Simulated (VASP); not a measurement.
# LuPd (R-3m) in VASP: further runs

The runs below take LuPd through single point, with PBEsol.

Program: VASP 6.6.1. These are calculated values, not measurements. Logs are shortened: lines on timing, memory, paths and dates and some standing lists are left out, and cuts for length are marked.

**1. The cell of the first run**

It takes space group R-3m (No. 166, trigonal). Conventional cell: a = 4.950 Å, b = 4.950 Å, c = 5.619 Å, α = 90.00°, β = 90.00°, γ = 120.00°. Lu (site symmetry -3m) has 8 Pd at 2.81 to 3.01 Å and 6 Lu at 3.42 Å within 3.7 Å. Within 3.7 Å of Pd (site symmetry -3m) lie 8 Lu at 2.81 to 3.01 Å and 6 Pd at 3.42 Å.

**2. Single point, PBEsol**

File INCAR:

```
PREC = Accurate
ENCUT = 520
EDIFF = 1E-7
ISMEAR = -1
SIGMA = 0.05
LREAL = False
LASPH = True
NELM = 100
ALGO = Normal
ISIF = 2
LWAVE = False
LCHARG = True
GGA = PS
LELF = True
LVHAR = True
NBANDS = 24
```

File KPOINTS:

```
Automatic mesh
0
Gamma
  10 10 10
```

File POSCAR:

```
LuPd
1.0
    3.4150000000     -0.0853750000     -0.0853750000
   -0.0853750000      3.4150000000     -0.0853750000
   -0.0853750000     -0.0853750000      3.4150000000
Lu Pd
1 1
Direct
    0.0000000000      0.0000000000      0.0000000000
    0.5000000000      0.5000000000      0.5000000000
```

Potentials or basis: VASP PAW PBE potentials, release 64 (Lu, Pd).

Run with:

```
$ cat potpaw_PBE.64/Lu/POTCAR potpaw_PBE.64/Pd/POTCAR > POTCAR
$ mpirun -np 1 vasp_std > vasp.out
```

OUTCAR:

```text
PREC = Accurate
   ENCUT = 520
   EDIFF = 1E-7
   ISMEAR = -1
   LREAL = False
   LASPH = True
   NELM = 100
   ISIF = 2
   GGA = PS

 ion  position               nearest neighbor table
   1  0.000  0.000  0.000-   2 2.81   2 2.81   2 3.01   2 3.01   2 3.01   2 3.01   2 3.01   2 3.01

   2  0.500  0.500  0.500-   1 2.81   1 2.81   1 3.01   1 3.01   1 3.01   1 3.01   1 3.01   1 3.01

  LATTYP: Found a trigonal (rhomboedric) cell.
 ALAT       =     3.4171337084
 COS(alpha) =    -0.0493133583

  Lattice vectors:

 A1 = (   3.4150000000,  -0.0853750000,  -0.0853750000)
 A2 = (  -0.0853750000,   3.4150000000,  -0.0853750000)
 A3 = (  -0.0853750000,  -0.0853750000,   3.4150000000)

Analysis of symmetry for initial positions (statically):
=====================================================================
 Subroutine PRICEL returns:
 Original cell was already a primitive cell.

 Routine SETGRP: Setting up the symmetry group for a
 trigonal (rhombohedral) supercell.

 Subroutine GETGRP returns: Found 12 space group operations
 (whereof 12 operations were pure point group operations)
 out of a pool of 12 trial point group operations.

The static configuration has the point symmetry D_3d.

Analysis of symmetry for dynamics (positions and initial velocities):
=====================================================================
 Subroutine PRICEL returns:
 Original cell was already a primitive cell.

 Routine SETGRP: Setting up the symmetry group for a
 trigonal (rhombohedral) supercell.

 Subroutine GETGRP returns: Found 12 space group operations
 (whereof 12 operations were pure point group operations)
 out of a pool of 12 trial point group operations.

The dynamic configuration has the point symmetry D_3d.

 Subroutine INISYM returns: Found 12 space group operations
 (whereof 12 operations are pure point group operations),
 and found     1 'primitive' translations

----------------------------------------------------------------------------------------

                                     Primitive cell

  volume of cell :      39.7506

  direct lattice vectors                    reciprocal lattice vectors
     3.415000000 -0.085375000 -0.085375000     0.293201668  0.007517991  0.007517991
    -0.085375000  3.415000000 -0.085375000     0.007517991  0.293201668  0.007517991
    -0.085375000 -0.085375000  3.415000000     0.007517991  0.007517991  0.293201668

  length of vectors
     3.417133708  3.417133708  3.417133708     0.293394374  0.293394374  0.293394374

  position of ions in fractional coordinates (direct lattice)
     0.000000000  0.000000000  0.000000000
     0.500000000  0.500000000  0.500000000

  ion indices of the primitive-cell ions
   primitive index   ion index
                 1           1
                 2           2

----------------------------------------------------------------------------------------

 KPOINTS: Automatic mesh

Automatic generation of k-mesh.
 Grid dimensions read from file:
 generate k-points for:   10   10   10

 Generating k-lattice:

  Cartesian coordinates                     Fractional coordinates (reciprocal lattice)
     0.029320167  0.000751799  0.000751799     0.100000000  0.000000000  0.000000000
     0.000751799  0.029320167  0.000751799     0.000000000  0.100000000  0.000000000
     0.000751799  0.000751799  0.029320167     0.000000000  0.000000000  0.100000000

  Length of vectors
     0.029339437  0.029339437  0.029339437

  Shift w.r.t. Gamma in fractional coordinates (k-lattice)
     0.000000000  0.000000000  0.000000000

 Subroutine IBZKPT returns following result:
 ===========================================

 Found    116 irreducible k-points:

 Following reciprocal coordinates:
            Coordinates               Weight
  0.000000  0.000000  0.000000      1.000000
  0.100000 -0.000000 -0.000000      6.000000
  0.200000 -0.000000 -0.000000      6.000000
  0.300000 -0.000000 -0.000000      6.000000
  0.400000 -0.000000 -0.000000      6.000000
  0.500000 -0.000000 -0.000000      3.000000
[... 16 lines left out ...]
  0.300000  0.300000 -0.000000      6.000000
  0.400000  0.300000 -0.000000     12.000000
 [... further k-points ...]
   k-points           NKPTS =    116   k-points in BZ     NKDIM =    116   number of bands    NBANDS=     24
   number of dos      NEDOS =    301   number of ions     NIONS =      2
   total plane-waves  NPLWV =  21952
   dimension x,y,z NGX =    28 NGY =   28 NGZ =   28
   dimension x,y,z NGXF=    56 NGYF=   56 NGZF=   56
   ions per type =               1   1
   NGX,Y,Z   is equivalent  to a cutoff of  13.62, 13.62, 13.62 a.u.
   NGXF,Y,Z  is equivalent  to a cutoff of  27.24, 27.24, 27.24 a.u.
 SYSTEM =  unknown system
   PREC   = accura    normal or accurate (medium, high low for compatibility)
   ISTART =      0    job   : 0-new  1-cont  2-samecut
   ICHARG =      2    charge: 1-file 2-atom 10-const
   ISPIN  =      1    spin polarized calculation?
   LNONCOLLINEAR =      F non collinear calculations
   LSORBIT =      F    spin-orbit coupling
   LASPH  =      T    aspherical Exc in radial PAW
   ENCUT  =  520.0 eV  38.22 Ry    6.18 a.u.   6.35  6.35  6.35*2*pi/ulx,y,z
   NELM   =    100;   NELMIN=  2; NELMDL= -5     # of ELM steps
   EDIFF  = 0.1E-06   stopping-criterion for ELM
   LREAL  =      F    real-space projection
   EDIFFG = 0.1E-05   stopping-criterion for IOM
   NSW    =      0    number of steps for IOM
   IBRION =     -1    ionic relax: 0-MD 1-quasi-New 2-CG
   NFREE  =      0    steps in history (QN), initial steepest desc. (CG)
   ISIF   =      2    stress and relaxation
   ISYM   =      2    0-nonsym 1-usesym 2-fastsym
   POTIM  = 0.5000    time-step for ionic-motion
   TEBEG  =    0.0;   TEEND  =   0.0 temperature during run
   PSTRESS=    0.0 pullay stress
   NELECT =      35.0000    total number of electrons
   NUPDOWN=      -1.0000    fix difference up-down
   EMIN   =  10.00;   EMAX   =-10.00  energy-range for DOS
   EFERMI =   0.00;   METHOD = LEGACY
   ISMEAR =    -1;   SIGMA  =   0.05  broadening in eV -4-tet -1-fermi 0-gaus
   EFERMI_NEDOS =   21; number of points for ismear=-14 and -15
   IALGO  =     38    algorithm
   IMIX   =      4    mixing-type and parameters
     AMIX     =   0.40;   BMIX     =  1.00
     AMIX_MAG =   1.60;   BMIX_MAG =  1.00
  volume/ion in A,a.u.               =      19.88       134.13
  Fermi-wavevector in a.u.,A,eV,Ry     =   1.569097  2.965163 33.498418  2.462064
  Thomas-Fermi vector in A             =   2.671030
   LORBIT       =      0    0 simple, 1 ext, 2 COOP (PROOUT), +10 PAW based schemes
   GGA     = PS    functional components
   LHFCALC =     F    Hartree Fock is set to
   AEXX    =    0.0000 exact exchange contribution
   IVDW    =     0    specifies the selected vdW correction
   LEPSILON=     F    determine dielectric tensor
   LRPA    =     F    only Hartree local field effects (RPA)
 non-spin polarized calculation
  energy-cutoff  :      520.00
  volume of cell :       39.75
 maximum number of plane-waves:      1096
 NGX is ok and might be reduce to    28
   NGX = 13   NGY = 13   NGZ = 13

 number of electron      35.0000013 magnetization

 Free energy of the ion-electron system (eV)
  ---------------------------------------------------
  ext. energy  EPLUGINS =         0.00000000
  ---------------------------------------------------
  free energy    TOTEN  =       -12.65789618 eV

  energy without entropy =      -12.64518745  energy(sigma->0) =      -12.65154182

 E-fermi :   5.7088     XC(G=0): -12.2333

 val. band max:        5.6961067549   @ k =   0.5000   0.4000   0.3000
 cond. band min:       5.7117159843   @ k =  -0.4000   0.4000   0.3000
 fundamental gap:      0.0156092294
 Fermi energy:         5.7088031360

 k-point     1 :       0.0000    0.0000    0.0000
  band No.  band energies     occupation
      1     -50.5420      2.00000
      2     -21.1174      2.00000
      3     -21.0827      2.00000
      4     -21.0827      2.00000
      5      -1.4433      2.00000
      6       0.7575      2.00000
[... 16 lines left out ...]
     23      12.8424      0.00000
     24      12.8424      0.00000

 k-point     2 :       0.1000   -0.0000   -0.0000
  band No.  band energies     occupation
      1     -50.5409      2.00000
      2     -21.1345      2.00000
      3     -21.0959      2.00000
      4     -21.0805      2.00000
      5      -1.2570      2.00000
      6       0.7242      2.00000
[... 16 lines left out ...]
     23      12.4362      0.00000
     24      13.7642      0.00000

 k-point     3 :       0.2000   -0.0000   -0.0000
  band No.  band energies     occupation
      1     -50.5378      2.00000
      2     -21.2103      2.00000
      3     -21.0984      2.00000
      4     -21.0748      2.00000
      5      -0.7215      2.00000
      6       0.6666      2.00000
[... 16 lines left out ...]
     23      11.5459      0.00000
     24      15.2424      0.00000

 k-point     4 :       0.3000   -0.0000   -0.0000
  band No.  band energies     occupation
      1     -50.5340      2.00000
      2     -21.3088      2.00000
      3     -21.0947      2.00000
      4     -21.0677      2.00000
      5       0.0912      2.00000
      6       0.6241      2.00000
[... 16 lines left out ...]
     23      11.3940      0.00000
     24      16.8274      0.00000

 k-point     5 :       0.4000   -0.0000   -0.0000
  band No.  band energies     occupation
      1     -50.5309      2.00000
      2     -21.3876      2.00000
      3     -21.0911      2.00000
      4     -21.0620      2.00000
      5       0.6002      2.00000
      6       0.7042      2.00000
[... 451 lines left out ...]
 k-point    22 :      -0.2000    0.2000    0.0000
  band No.  band energies     occupation
      1     -50.5338      2.00000
      2     -21.1964      2.00000
      3     -21.1948      2.00000
      4     -21.0766      2.00000
      5      -0.1957      2.00000
      6       0.6898      2.00000
[... 16 lines left out ...]
     23      12.6995      0.00000
     24      14.7555      0.00000

 k-point    23 :       0.3000    0.3000   -0.0000
  band No.  band energies     occupation
      1     -50.5263      2.00000
      2     -21.2947      2.00000
      3     -21.2722      2.00000
      4     -21.0639      2.00000
      5       0.6182      2.00000
      6       0.7047      2.00000
[... 16 lines left out ...]
     23      12.5224      0.00000
     24      14.1044      0.00000

 k-point    24 :       0.4000    0.3000   -0.0000
  band No.  band energies     occupation
      1     -50.5235      2.00000
      2     -21.3564      2.00000
      3     -21.2716      2.00000
      4     -21.0568      2.00000
      5       0.6472      2.00000
      6       0.6999      2.00000
[... 16 lines left out ...]
     23      12.4758      0.00000
     24      14.4020      0.00000

 [... further k-points ...]
[... 5 lines left out ...]
  --------------------------------------------------------------------------------------
  -------------------------------------------------------------------------------------
  Total       -0.3033856     -0.3033856     -0.3033856      0.5842363      0.5842363      0.5842363
  in kB      -12.2281862    -12.2281862    -12.2281862     23.5480892     23.5480892     23.5480892
  external PRESSURE =     -12.2281862 kB  Pullay stress =       0.0000000 kB

 VOLUME and BASIS-vectors are now :
 -----------------------------------------------------------------------------
  energy-cutoff  :      520.00
  volume of cell :       39.75
      direct lattice vectors                 reciprocal lattice vectors
     3.415000000 -0.085375000 -0.085375000     0.293201668  0.007517991  0.007517991
    -0.085375000  3.415000000 -0.085375000     0.007517991  0.293201668  0.007517991
    -0.085375000 -0.085375000  3.415000000     0.007517991  0.007517991  0.293201668

 POSITION                                       TOTAL-FORCE (eV/Angst)
 -----------------------------------------------------------------------------------
      0.00000      0.00000      0.00000         0.000000     -0.000000      0.000000
      1.62213      1.62213      1.62213        -0.000000      0.000000     -0.000000
 -----------------------------------------------------------------------------------
    total drift:                               -0.000000      0.000000      0.000000

  FREE ENERGIE OF THE ION-ELECTRON SYSTEM (eV)
  ---------------------------------------------------
  free  energy   TOTEN  =       -12.6578961845 eV

  energy  without entropy=      -12.6451874476  energy(sigma->0) =      -12.65154182
```

Wall time 60 s (1 thread of AMD EPYC 9R45 (Zen 5), shared host); peak memory 0.23 GiB.

What came out:

| Property | Result |
| --- | --- |
| Free energy | -12.6579 eV |
| Pressure | -1.2 GPa |
| Band gap on the k mesh | zero (an odd number of electrons rules out a gap without spin polarisation) |

Levels at points of the mesh, in eV from the Fermi level:
```
           k point  band 13  band 14  band 15  band 16  band 17  band 18  band 19  band 20  band 21  band 22
(0.00, 0.00, 0.00)    -4.57    -4.57    -3.20    -2.78    -2.78     1.73     1.73     5.72     5.72     6.02
(0.50, 0.00, 0.00)    -3.70    -3.64    -3.00    -2.98    -2.57    -0.89     0.37     2.16     2.44     5.13
(0.50, 0.50, 0.00)    -4.62    -3.72    -3.54    -2.11    -0.80     0.55     1.23     2.11     4.80     5.14
(0.50, 0.50, 0.50)    -3.71    -3.59    -2.08    -2.08    -1.35    -1.35    -0.90     4.32     7.00     7.00
```

Caveat: the PAW data sets were made with another functional, which shifts forces and pressure a little; spin-orbit coupling is left out, which moves the levels of the heavy elements.

**3. Single point, PBEsol**

File INCAR:

```
PREC = Accurate
ENCUT = 520
EDIFF = 1E-7
ISMEAR = -1
SIGMA = 0.05
LREAL = F
LASPH = T
NELM = 80
ALGO = Normal
ISIF = 2
LWAVE = F
LCHARG = F
GGA = PS
NBANDS = 24
```

KPOINTS is that of step 2.

File POSCAR:

```
LuPd
1.0
    3.4150000000      0.0853750000      0.0853750000
    0.0853750000      3.4150000000      0.0853750000
    0.0853750000      0.0853750000      3.4150000000
Lu Pd
1 1
Direct
    0.0000000000      0.0000000000      0.0000000000
    0.5000000000      0.5000000000      0.5000000000
```

Potentials or basis: VASP PAW PBE potentials, release 64 (Lu, Pd).

Run with:

```
$ cat potpaw_PBE.64/Lu/POTCAR potpaw_PBE.64/Pd/POTCAR > POTCAR
$ mpirun -np 1 vasp_std > vasp.out
```

Run time: 60 s. Hardware: 1 thread of AMD EPYC 9R45 (Zen 5), shared host; peak memory 0.23 GiB.

The run converged. Its results:

* Free energy: -12.6686 eV
* Pressure: -1.3 GPa
* Band gap on the k mesh: zero (an odd number of electrons rules out a gap without spin polarisation)

Stress tensor (GPa, compression positive):
```
-1.34 -1.58 -1.58
-1.58 -1.34 -1.58
-1.58 -1.58 -1.34
```

Levels at points of the mesh, in eV from the Fermi level:
```csv
k point,band 14,band 15,band 16,band 17,band 18,band 19,band 20,band 21
"(0.00, 0.00, 0.00)",-4.57,-3.04,-3.04,-2.67,1.73,1.73,5.55,5.96
"(0.50, 0.00, 0.00)",-3.64,-3.02,-2.97,-2.57,-0.89,0.36,2.22,2.39
"(0.50, 0.50, 0.00)",-3.68,-3.56,-2.11,-0.81,0.57,1.19,2.11,4.80
"(0.50, 0.50, 0.50)",-3.64,-2.08,-2.08,-1.49,-1.06,-1.06,4.29,6.99
```

Caveat: the PAW data sets were made with another functional, which shifts forces and pressure a little; spin-orbit coupling is left out, which moves the levels of the heavy elements.
